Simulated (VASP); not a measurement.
# HgPd (Potarite) (P4/mmm) in VASP: single point with PBEsol

Aim: the single point of HgPd (Potarite) with PBEsol.

Program: VASP 6.6.1. These are calculated values, not measurements. Logs are shortened: lines on timing, memory, paths and dates and some standing lists are left out, and cuts for length are marked.

**1. The cell of the first run**

It takes space group P4/mmm (No. 123, tetragonal). Conventional cell: a = 3.022 Å, b = 3.022 Å, c = 3.713 Å, α = 90.00°, β = 90.00°, γ = 90.00°. Hg (site symmetry 4/mmm) has 8 Pd at 2.83 Å and 4 Hg at 3.02 Å as nearest neighbours. Around Pd (site symmetry 4/mmm) lie 8 Hg at 2.83 Å and 4 Pd at 3.02 Å.

**2. Single point, PBEsol (cell and atoms relaxed by PAW)**

The input, INCAR:

```
  ALGO = Normal
  EDIFF = 1E-6
  ENCUT = 520
  GGA = PS
  ISIF = 2
  ISMEAR = -1
  LASPH = True
  LCHARG = False
  LREAL = False
  LWAVE = False
  NBANDS = 18
  NELM = 80
  PREC = Accurate
  SIGMA = 0.1
```

The input, KPOINTS:

```
k-points
0
Gamma
  12 12 10
```

The input, POSCAR:

```
HgPd
1.0
    3.0219828457      0.0000000000      0.0000000000
    0.0000000000      3.0219828457      0.0000000000
    0.0000000000      0.0000000000      3.7128821489
Hg Pd
1 1
Direct
    0.0000000000      0.0000000000      0.0000000000
    0.5000000000      0.5000000000      0.5000000000
```

Potentials or basis: VASP PAW PBE potentials, release 64 (Hg, Pd).

Run with:

```bash
> cat potpaw_PBE.64/Hg/POTCAR potpaw_PBE.64/Pd/POTCAR > POTCAR
> mpirun -np 1 vasp_std > vasp.out
```

OUTCAR:

```text
EDIFF = 1E-6
   ENCUT = 520
   GGA = PS
   ISIF = 2
   ISMEAR = -1
   LASPH = True
   LREAL = False
   NELM = 80
   PREC = Accurate

 ion  position               nearest neighbor table
   1  0.000  0.000  0.000-   2 2.83   2 2.83   2 2.83   2 2.83   2 2.83   2 2.83   2 2.83   2 2.83

   2  0.500  0.500  0.500-   1 2.83   1 2.83   1 2.83   1 2.83   1 2.83   1 2.83   1 2.83   1 2.83

  LATTYP: Found a simple tetragonal cell.
 ALAT       =     3.0219828457
 C/A-ratio  =     1.2286244954

  Lattice vectors:

 A1 = (   3.0219828457,   0.0000000000,   0.0000000000)
 A2 = (   0.0000000000,   3.0219828457,   0.0000000000)
 A3 = (   0.0000000000,   0.0000000000,   3.7128821489)

Analysis of symmetry for initial positions (statically):
=====================================================================
 Subroutine PRICEL returns:
 Original cell was already a primitive cell.

 Routine SETGRP: Setting up the symmetry group for a
 simple tetragonal supercell.

 Subroutine GETGRP returns: Found 16 space group operations
 (whereof 16 operations were pure point group operations)
 out of a pool of 16 trial point group operations.

The static configuration has the point symmetry D_4h.

Analysis of symmetry for dynamics (positions and initial velocities):
=====================================================================
 Subroutine PRICEL returns:
 Original cell was already a primitive cell.

 Routine SETGRP: Setting up the symmetry group for a
 simple tetragonal supercell.

 Subroutine GETGRP returns: Found 16 space group operations
 (whereof 16 operations were pure point group operations)
 out of a pool of 16 trial point group operations.

The dynamic configuration has the point symmetry D_4h.

 Subroutine INISYM returns: Found 16 space group operations
 (whereof 16 operations are pure point group operations),
 and found     1 'primitive' translations

----------------------------------------------------------------------------------------

                                     Primitive cell

  volume of cell :      33.9075

  direct lattice vectors                    reciprocal lattice vectors
     3.021982846  0.000000000  0.000000000     0.330908563  0.000000000  0.000000000
     0.000000000  3.021982846  0.000000000     0.000000000  0.330908563  0.000000000
     0.000000000  0.000000000  3.712882149     0.000000000  0.000000000  0.269332545

  length of vectors
     3.021982846  3.021982846  3.712882149     0.330908563  0.330908563  0.269332545

  position of ions in fractional coordinates (direct lattice)
     0.000000000  0.000000000  0.000000000
     0.500000000  0.500000000  0.500000000

  ion indices of the primitive-cell ions
   primitive index   ion index
                 1           1
                 2           2

----------------------------------------------------------------------------------------

 KPOINTS: k-points

Automatic generation of k-mesh.
 Grid dimensions read from file:
 generate k-points for:   12   12   10

 Generating k-lattice:

  Cartesian coordinates                     Fractional coordinates (reciprocal lattice)
     0.027575714  0.000000000  0.000000000     0.083333333  0.000000000  0.000000000
     0.000000000  0.027575714  0.000000000     0.000000000  0.083333333  0.000000000
     0.000000000  0.000000000  0.026933255     0.000000000  0.000000000  0.100000000

  Length of vectors
     0.027575714  0.027575714  0.026933255

  Shift w.r.t. Gamma in fractional coordinates (k-lattice)
     0.000000000  0.000000000  0.000000000

 Subroutine IBZKPT returns following result:
 ===========================================

 Found    168 irreducible k-points:

 Following reciprocal coordinates:
            Coordinates               Weight
  0.000000  0.000000  0.000000      1.000000
  0.083333  0.000000  0.000000      4.000000
  0.166667  0.000000  0.000000      4.000000
  0.250000  0.000000  0.000000      4.000000
  0.333333  0.000000  0.000000      4.000000
  0.416667  0.000000  0.000000      4.000000
[... 16 lines left out ...]
  0.333333  0.333333  0.000000      4.000000
  0.416667  0.333333  0.000000      8.000000
 [... further k-points ...]
   k-points           NKPTS =    168   k-points in BZ     NKDIM =    168   number of bands    NBANDS=     18
   number of dos      NEDOS =    301   number of ions     NIONS =      2
   total plane-waves  NPLWV =  16128
   dimension x,y,z NGX =    24 NGY =   24 NGZ =   28
   dimension x,y,z NGXF=    48 NGYF=   48 NGZF=   56
   ions per type =               1   1
   NGX,Y,Z   is equivalent  to a cutoff of  13.20, 13.20, 12.54 a.u.
   NGXF,Y,Z  is equivalent  to a cutoff of  26.41, 26.41, 25.07 a.u.
 SYSTEM =  unknown system
   PREC   = accura    normal or accurate (medium, high low for compatibility)
   ISTART =      0    job   : 0-new  1-cont  2-samecut
   ICHARG =      2    charge: 1-file 2-atom 10-const
   ISPIN  =      1    spin polarized calculation?
   LNONCOLLINEAR =      F non collinear calculations
   LSORBIT =      F    spin-orbit coupling
   LASPH  =      T    aspherical Exc in radial PAW
   ENCUT  =  520.0 eV  38.22 Ry    6.18 a.u.   5.62  5.62  6.90*2*pi/ulx,y,z
   NELM   =     80;   NELMIN=  2; NELMDL= -5     # of ELM steps
   EDIFF  = 0.1E-05   stopping-criterion for ELM
   LREAL  =      F    real-space projection
   EDIFFG = 0.1E-04   stopping-criterion for IOM
   NSW    =      0    number of steps for IOM
   IBRION =     -1    ionic relax: 0-MD 1-quasi-New 2-CG
   NFREE  =      0    steps in history (QN), initial steepest desc. (CG)
   ISIF   =      2    stress and relaxation
   ISYM   =      2    0-nonsym 1-usesym 2-fastsym
   POTIM  = 0.5000    time-step for ionic-motion
   TEBEG  =    0.0;   TEEND  =   0.0 temperature during run
   PSTRESS=    0.0 pullay stress
   NELECT =      22.0000    total number of electrons
   NUPDOWN=      -1.0000    fix difference up-down
   EMIN   =  10.00;   EMAX   =-10.00  energy-range for DOS
   EFERMI =   0.00;   METHOD = LEGACY
   ISMEAR =    -1;   SIGMA  =   0.10  broadening in eV -4-tet -1-fermi 0-gaus
   EFERMI_NEDOS =   21; number of points for ismear=-14 and -15
   IALGO  =     38    algorithm
   IMIX   =      4    mixing-type and parameters
     AMIX     =   0.40;   BMIX     =  1.00
     AMIX_MAG =   1.60;   BMIX_MAG =  1.00
  volume/ion in A,a.u.               =      16.95       114.41
  Fermi-wavevector in a.u.,A,eV,Ry     =   1.417264  2.678240 27.329158  2.008636
  Thomas-Fermi vector in A             =   2.538512
   LORBIT       =      0    0 simple, 1 ext, 2 COOP (PROOUT), +10 PAW based schemes
   GGA     = PS    functional components
   LHFCALC =     F    Hartree Fock is set to
   AEXX    =    0.0000 exact exchange contribution
   IVDW    =     0    specifies the selected vdW correction
   LEPSILON=     F    determine dielectric tensor
   LRPA    =     F    only Hartree local field effects (RPA)
 non-spin polarized calculation
  energy-cutoff  :      520.00
  volume of cell :       33.91
 maximum number of plane-waves:       936
 NGX is ok and might be reduce to    24
   NGX = 11   NGY = 11   NGZ = 13

 number of electron      21.9999999 magnetization

 Free energy of the ion-electron system (eV)
  ---------------------------------------------------
  ext. energy  EPLUGINS =         0.00000000
  ---------------------------------------------------
  free energy    TOTEN  =        -6.99273417 eV

  energy without entropy =       -6.97654555  energy(sigma->0) =       -6.98463986

 E-fermi :   6.7713     XC(G=0): -12.7304

 val. band max:        6.7663703390   @ k =   0.5000   0.0833   0.3000
 cond. band min:       6.8430016501   @ k =   0.2500   0.2500   0.5000
 fundamental gap:      0.0766313111
 Fermi energy:         6.7712810607

 k-point     1 :       0.0000    0.0000    0.0000
  band No.  band energies     occupation
      1      -3.0183      2.00000
      2      -1.8011      2.00000
      3      -1.4974      2.00000
      4      -0.1937      2.00000
      5      -0.1937      2.00000
      6       0.3077      2.00000
[... 10 lines left out ...]
     17      22.3925      0.00000
     18      23.1795      0.00000

 k-point     2 :       0.0833    0.0000    0.0000
  band No.  band energies     occupation
      1      -2.8756      2.00000
      2      -1.7356      2.00000
      3      -1.4460      2.00000
      4      -0.2400      2.00000
      5      -0.1724      2.00000
      6       0.2650      2.00000
[... 10 lines left out ...]
     17      22.5160      0.00000
     18      23.6253      0.00000

 k-point     3 :       0.1667    0.0000    0.0000
  band No.  band energies     occupation
      1      -2.4842      2.00000
      2      -1.5374      2.00000
      3      -1.2851      2.00000
      4      -0.3644      2.00000
      5      -0.1130      2.00000
      6       0.1503      2.00000
[... 10 lines left out ...]
     17      22.7127      0.00000
     18      23.1656      0.00000

 k-point     4 :       0.2500    0.0000    0.0000
  band No.  band energies     occupation
      1      -2.0064      2.00000
      2      -1.2128      2.00000
      3      -0.9300      2.00000
      4      -0.5300      2.00000
      5      -0.0289      2.00000
      6      -0.0022      2.00000
[... 10 lines left out ...]
     17      22.2399      0.00000
     18      22.3032      0.00000

 k-point     5 :       0.3333    0.0000    0.0000
  band No.  band energies     occupation
      1      -1.6784      2.00000
      2      -0.9245      2.00000
      3      -0.6906      2.00000
      4      -0.1502      2.00000
      5      -0.1212      2.00000
      6       0.0591      2.00000
[... 10 lines left out ...]
     17      20.9587      0.00000
     18      22.1331      0.00000

 k-point     6 :       0.4167    0.0000    0.0000
  band No.  band energies     occupation
      1      -1.5073      2.00000
      2      -0.8053      2.00000
      3      -0.7270      2.00000
      4      -0.2559      2.00000
      5       0.1261      2.00000
      6       0.9914      2.00000
[... 10 lines left out ...]
     17      20.4473      0.00000
     18      22.1529      0.00000

 k-point     7 :       0.5000    0.0000    0.0000
  band No.  band energies     occupation
      1      -1.4521      2.00000
      2      -0.8467      2.00000
      3      -0.6539      2.00000
      4      -0.2939      2.00000
      5       0.1513      2.00000
      6       1.7934      2.00000
[... 10 lines left out ...]
     17      21.8108      0.00000
     18      22.3641      0.00000

 k-point     8 :       0.0833    0.0833    0.0000
  band No.  band energies     occupation
      1      -2.7316      2.00000
      2      -1.6702      2.00000
      3      -1.4002      2.00000
      4      -0.2684      2.00000
      5      -0.1764      2.00000
      6       0.2207      2.00000
[... 10 lines left out ...]
     17      22.9994      0.00000
     18      23.7521      0.00000
[... 229 lines left out ...]
     17      21.2799      0.00000
     18      22.3388      0.00000

 k-point    20 :       0.3333    0.2500    0.0000
  band No.  band energies     occupation
      1      -1.2043      2.00000
      2      -0.9026      2.00000
      3      -0.8916      2.00000
      4      -0.5768      2.00000
      5      -0.4153      2.00000
      6       0.9413      2.00000
[... 10 lines left out ...]
     17      20.0693      0.00000
     18      20.9140      0.00000

 k-point    21 :       0.4167    0.2500    0.0000
  band No.  band energies     occupation
      1      -1.2738      2.00000
      2      -1.0149      2.00000
      3      -0.8611      2.00000
      4      -0.6568      2.00000
      5      -0.2951      2.00000
      6       2.0298      2.00000
[... 10 lines left out ...]
     17      18.9359      0.00000
     18      19.3762      0.00000

 k-point    22 :       0.5000    0.2500    0.0000
  band No.  band energies     occupation
      1      -1.3049      2.00000
      2      -1.0615      2.00000
      3      -0.8458      2.00000
      4      -0.6832      2.00000
      5      -0.2579      2.00000
      6       2.8129      2.00000
[... 10 lines left out ...]
     17      18.2854      0.00000
     18      18.3300      0.00000

 k-point    23 :       0.3333    0.3333    0.0000
  band No.  band energies     occupation
      1      -1.4243      2.00000
      2      -1.0070      2.00000
      3      -0.9157      2.00000
      4      -0.8192      2.00000
      5       0.0618      2.00000
      6       1.6029      2.00000
[... 10 lines left out ...]
     17      19.4284      0.00000
     18      20.2246      0.00000

 k-point    24 :       0.4167    0.3333    0.0000
  band No.  band energies     occupation
      1      -1.5833      2.00000
      2      -1.1171      2.00000
      3      -0.9540      2.00000
      4      -0.9290      2.00000
      5       0.3270      2.00000
      6       2.4155      2.00000
[... 10 lines left out ...]
     17      18.5808      0.00000
     18      19.2425      0.00000

 [... further k-points ...]

------------------------ aborting loop because EDIFF is reached ----------------------------------------

  FORCE on cell =-STRESS in cart. coord.  units (eV):
  Direction    XX          YY          ZZ          XY          YZ          ZX
  --------------------------------------------------------------------------------------
  -------------------------------------------------------------------------------------
  Total        0.2034047      0.2034047      0.2290991      0.0000000     -0.0000000      0.0000000
  in kB        9.6111730      9.6111730     10.8252733      0.0000000     -0.0000000      0.0000000
  external PRESSURE =      10.0158731 kB  Pullay stress =       0.0000000 kB

 VOLUME and BASIS-vectors are now :
 -----------------------------------------------------------------------------
  energy-cutoff  :      520.00
  volume of cell :       33.91
      direct lattice vectors                 reciprocal lattice vectors
     3.021982846  0.000000000  0.000000000     0.330908563  0.000000000  0.000000000
     0.000000000  3.021982846  0.000000000     0.000000000  0.330908563  0.000000000
     0.000000000  0.000000000  3.712882149     0.000000000  0.000000000  0.269332545

 POSITION                                       TOTAL-FORCE (eV/Angst)
 -----------------------------------------------------------------------------------
      0.00000      0.00000      0.00000         0.000000      0.000000      0.000000
      1.51099      1.51099      1.85644         0.000000      0.000000      0.000000
 -----------------------------------------------------------------------------------
    total drift:                                0.000000      0.000000     -0.000000

  FREE ENERGIE OF THE ION-ELECTRON SYSTEM (eV)
  ---------------------------------------------------
  free  energy   TOTEN  =        -6.9927341693 eV

  energy  without entropy=       -6.9765455523  energy(sigma->0) =       -6.98463986
```

It took 41 s on 1 thread of Intel Xeon Platinum 8375C at 2.90GHz (Ice Lake), shared host; peak memory 0.23 GiB.

Results:

| Quantity | Value |
| --- | --- |
| Free energy | -6.9927 eV |
| Pressure | 1.0 GPa |
| Band gap on the k mesh | none (metal or under the smearing width) |

Levels at points of the mesh, in eV from the Fermi level:
| k point | band 7 | band 8 | band 9 | band 10 | band 11 | band 12 | band 13 | band 14 | band 15 | band 16 |
| --- | --- | --- | --- | --- | --- | --- | --- | --- | --- | --- |
| (0.00, 0.00, 0.00) | -3.36 | -2.73 | -1.50 | -1.50 | -1.35 | 2.56 | 8.22 | 8.22 | 8.36 | 14.98 |
| (0.50, 0.00, 0.00) | -3.62 | -3.50 | -3.46 | -2.43 | -1.95 | 0.24 | 9.85 | 10.12 | 11.01 | 11.18 |
| (0.50, 0.50, 0.00) | -1.74 | -1.65 | -1.65 | -0.80 | -0.09 | -0.09 | 3.22 | 6.38 | 10.23 | 10.93 |
| (0.00, 0.00, 0.50) | -5.51 | -3.80 | -2.37 | -2.37 | -1.88 | -1.52 | 12.89 | 12.89 | 14.17 | 14.44 |
| (0.50, 0.00, 0.50) | -3.02 | -1.68 | -1.55 | -1.48 | -1.35 | -0.89 | 1.98 | 4.47 | 13.71 | 14.12 |
| (0.50, 0.50, 0.50) | -4.08 | -4.08 | -1.67 | -0.80 | 1.59 | 5.45 | 5.45 | 6.41 | 6.41 | 7.07 |

Caveat: the PAW data sets were made with another functional, which shifts forces and pressure a little.
